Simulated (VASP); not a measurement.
# SrTl (P4/mmm) in VASP: notebook, part 2 of 2

VASP 6.6.1. The steps go on from the part before.

### 3 Single point, PBEsol (strain -0.030 along x and y, +0.000 along z)

Contents of INCAR:

```
SYSTEM = SrTl
PREC = Accurate
ENCUT = 520
EDIFF = 1E-6
ISMEAR = 0
SIGMA = 0.15
LREAL = .False.
LASPH = .True.
NELM = 80
ALGO = Fast
ISIF = 2
LWAVE = .False.
LCHARG = .False.
GGA = PS
NBANDS = 18
```

Contents of KPOINTS:

```
regular mesh
0
Gamma
  12 12 12
  0 0 0
```

Contents of POSCAR:

```
SrTl
1.0
    3.9110400000      0.0000000000      0.0000000000
    0.0000000000      3.9110400000      0.0000000000
    0.0000000000      0.0000000000      4.0320000000
Sr Tl
1 1
Direct
    0.0000000000      0.0000000000      0.0000000000
    0.5000000000      0.5000000000      0.5000000000
```

Potentials or basis: VASP PAW PBE potentials, release 64 (Sr_sv, Tl_d).

Run with:

```sh
cat potpaw_PBE.64/Sr_sv/POTCAR potpaw_PBE.64/Tl_d/POTCAR > POTCAR
mpirun -np 1 vasp_std > vasp.out
```

OUTCAR:

```text
SYSTEM = SrTl
   PREC = Accurate
   ENCUT = 520
   EDIFF = 1E-6
   ISMEAR = 0
   LREAL = .False.
   LASPH = .True.
   NELM = 80
   ISIF = 2
   GGA = PS

 ion  position               nearest neighbor table
   1  0.000  0.000  0.000-   2 3.42   2 3.42   2 3.42   2 3.42   2 3.42   2 3.42   2 3.42   2 3.42

   2  0.500  0.500  0.500-   1 3.42   1 3.42   1 3.42   1 3.42   1 3.42   1 3.42   1 3.42   1 3.42

  LATTYP: Found a simple tetragonal cell.
 ALAT       =     3.9110400000
 C/A-ratio  =     1.0309278351

  Lattice vectors:

 A1 = (   3.9110400000,   0.0000000000,   0.0000000000)
 A2 = (   0.0000000000,   3.9110400000,   0.0000000000)
 A3 = (   0.0000000000,   0.0000000000,   4.0320000000)

Analysis of symmetry for initial positions (statically):
=====================================================================
 Subroutine PRICEL returns:
 Original cell was already a primitive cell.

 Routine SETGRP: Setting up the symmetry group for a
 simple tetragonal supercell.

 Subroutine GETGRP returns: Found 16 space group operations
 (whereof 16 operations were pure point group operations)
 out of a pool of 16 trial point group operations.

The static configuration has the point symmetry D_4h.

Analysis of symmetry for dynamics (positions and initial velocities):
=====================================================================
 Subroutine PRICEL returns:
 Original cell was already a primitive cell.

 Routine SETGRP: Setting up the symmetry group for a
 simple tetragonal supercell.

 Subroutine GETGRP returns: Found 16 space group operations
 (whereof 16 operations were pure point group operations)
 out of a pool of 16 trial point group operations.

The dynamic configuration has the point symmetry D_4h.

 Subroutine INISYM returns: Found 16 space group operations
 (whereof 16 operations are pure point group operations),
 and found     1 'primitive' translations

----------------------------------------------------------------------------------------

                                     Primitive cell

[... 105 lines left out ...]
   ISMEAR =     0;   SIGMA  =   0.15  broadening in eV -4-tet -1-fermi 0-gaus
   EFERMI_NEDOS =   21; number of points for ismear=-14 and -15
   IALGO  =     68    algorithm
   IMIX   =      4    mixing-type and parameters
     AMIX     =   0.40;   BMIX     =  1.00
     AMIX_MAG =   1.60;   BMIX_MAG =  1.00
  volume/ion in A,a.u.               =      30.84       208.10
  Fermi-wavevector in a.u.,A,eV,Ry     =   1.178372  2.226800 18.892515  1.388561
  Thomas-Fermi vector in A             =   2.314702
   LORBIT       =      0    0 simple, 1 ext, 2 COOP (PROOUT), +10 PAW based schemes
   GGA     = PS    functional components
   LHFCALC =     F    Hartree Fock is set to
   AEXX    =    0.0000 exact exchange contribution
   IVDW    =     0    specifies the selected vdW correction
   LEPSILON=     F    determine dielectric tensor
   LRPA    =     F    only Hartree local field effects (RPA)
 non-spin polarized calculation
 RMM-DIIS sequential band-by-band and
 Gauss-broadening in eV      SIGMA  =   0.15
  energy-cutoff  :      520.00
  volume of cell :       61.67
 maximum number of plane-waves:      1681
 NGX is ok and might be reduce to    30
   NGX = 15   NGY = 15   NGZ = 15

 number of electron      22.9999999 magnetization

 Free energy of the ion-electron system (eV)
  ---------------------------------------------------
  ext. energy  EPLUGINS =         0.00000000
  ---------------------------------------------------
  free energy    TOTEN  =        -5.39673859 eV

  energy without entropy =       -5.38158526  energy(sigma->0) =       -5.38916192

 E-fermi :   4.7469     XC(G=0):  -9.7180

 val. band max:        4.7427870629   @ k =   0.2500   0.2500   0.0000
 cond. band min:       4.7548310754   @ k =   0.0833   0.0833   0.1667
 fundamental gap:      0.0120440125
 Fermi energy:         4.7468739928

 k-point     1 :       0.0000    0.0000    0.0000
  band No.  band energies     occupation
      1     -30.8417      2.00000
      2     -12.8308      2.00000
      3     -12.8059      2.00000
      4     -12.8059      2.00000
      5      -6.7672      2.00000
      6      -6.7475      2.00000
[... 481 lines left out ...]
      5      -6.7218      2.00000
      6      -6.6711      2.00000
[... 10 lines left out ...]
     17      10.5965      0.00000
     18      11.1471      0.00000

 [... further k-points ...]
[... 5 lines left out ...]
  --------------------------------------------------------------------------------------
  -------------------------------------------------------------------------------------
  Total        0.7293577      0.7293577      0.5503444      0.0000000     -0.0000000      0.0000000
  in kB       18.9472470     18.9472470     14.2968403      0.0000000     -0.0000000      0.0000000
  external PRESSURE =      17.3971114 kB  Pullay stress =       0.0000000 kB

 VOLUME and BASIS-vectors are now :
 -----------------------------------------------------------------------------
  energy-cutoff  :      520.00
  volume of cell :       61.67
      direct lattice vectors                 reciprocal lattice vectors
     3.911040000  0.000000000  0.000000000     0.255686467  0.000000000  0.000000000
     0.000000000  3.911040000  0.000000000     0.000000000  0.255686467  0.000000000
     0.000000000  0.000000000  4.032000000     0.000000000  0.000000000  0.248015873

 POSITION                                       TOTAL-FORCE (eV/Angst)
 -----------------------------------------------------------------------------------
      0.00000      0.00000      0.00000         0.000000      0.000000      0.000000
      1.95552      1.95552      2.01600         0.000000      0.000000      0.000000
 -----------------------------------------------------------------------------------
    total drift:                                0.000000      0.000000      0.000000

  FREE ENERGIE OF THE ION-ELECTRON SYSTEM (eV)
  ---------------------------------------------------
  free  energy   TOTEN  =        -5.3967385908 eV

  energy  without entropy=       -5.3815852583  energy(sigma->0) =       -5.38916192
```

It took 79 s on 1 thread of Intel Xeon 6975P-C (Granite Rapids), shared host; peak memory 0.34 GiB.

What came out:

```yaml
Free_energy: -5.3967 eV
Pressure: 1.7 GPa
Band_gap_on_the_k_mesh: zero (an odd number of electrons rules out a gap without spin polarisation)
```

Levels at points of the mesh, in eV from the Fermi level:
| k point | band 8 | band 9 | band 10 | band 11 | band 12 | band 13 | band 14 | band 15 | band 16 | band 17 |
| --- | --- | --- | --- | --- | --- | --- | --- | --- | --- | --- |
| (0.00, 0.00, 0.00) | -11.36 | -11.34 | -8.14 | 1.17 | 1.22 | 2.73 | 3.23 | 3.23 | 4.99 | 5.25 |
| (0.50, 0.00, 0.00) | -11.35 | -11.30 | -6.39 | -3.12 | 1.35 | 1.57 | 1.79 | 5.22 | 6.41 | 6.59 |
| (0.50, 0.50, 0.00) | -11.39 | -11.19 | -5.96 | -0.78 | -0.78 | 1.11 | 3.69 | 3.69 | 4.69 | 4.77 |
| (0.00, 0.00, 0.50) | -11.34 | -11.33 | -6.55 | -3.17 | 1.50 | 1.74 | 1.74 | 5.36 | 5.89 | 6.85 |
| (0.50, 0.00, 0.50) | -11.41 | -11.21 | -6.12 | -0.93 | -0.78 | 0.96 | 3.87 | 4.00 | 5.05 | 5.16 |
| (0.50, 0.50, 0.50) | -11.21 | -11.19 | -4.63 | -1.62 | -1.62 | -1.60 | 4.63 | 4.71 | 4.71 | 6.58 |

Caveat: the cell differs from its parent crystal (strain -0.030 along x and y, +0.000 along z); the PAW data sets were made with another functional, which shifts forces and pressure a little; spin-orbit coupling is left out, which moves the levels of the heavy elements.
